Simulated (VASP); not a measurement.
Input:

```yaml
crystal:
  lattice:
    - [0.00000, 3.37228, 3.37228]
    - [3.37228, 0.00000, 3.37228]
    - [3.37228, 3.37228, 0.00000]
  atoms:
    - { symbol: Mg, position: [0.25000, 0.25000, 0.25000] }
    - { symbol: Mg, position: [0.75000, 0.75000, 0.75000] }
    - { symbol: Sn, position: [0.00000, 0.00000, 0.00000] }
```

These are MS2 meta-GGA, VASP's PBE PAW potentials (set 64) (plane waves; VASP) values and carry that method's errors. Run with 520 eV cut-off, 9×9×9 Γ-centred mesh, tetrahedra with Blöchl corrections, potentials Mg Sn_d.

### Question
Give the energies of bands 7 to 12 at the high-symmetry points, in eV from the Fermi level.

### Answer

```tsv
band	Γ	X	U	L	W
7	0.02	-4.65	-4.23	-4.88	-3.82
8	0.02	-2.13	-3.58	-0.83	-3.82
9	0.02	-2.13	-1.79	-0.83	-2.74
10	1.75	-0.04	0.46	0.89	2.68
11	2.25	0.20	2.71	2.31	3.12
12	2.25	7.41	5.46	2.31	3.12
```

It has no gap at this level: it comes out as a metal or semimetal.

Measured: gap 0.36 eV (computed value off by -0.36 eV), as given by Byungki Ryu et al., Journal of the Korean Physical Society (2019), arXiv:1905.06140.

The compound is Mg2Sn in the antifluorite structure. It was relaxed first.
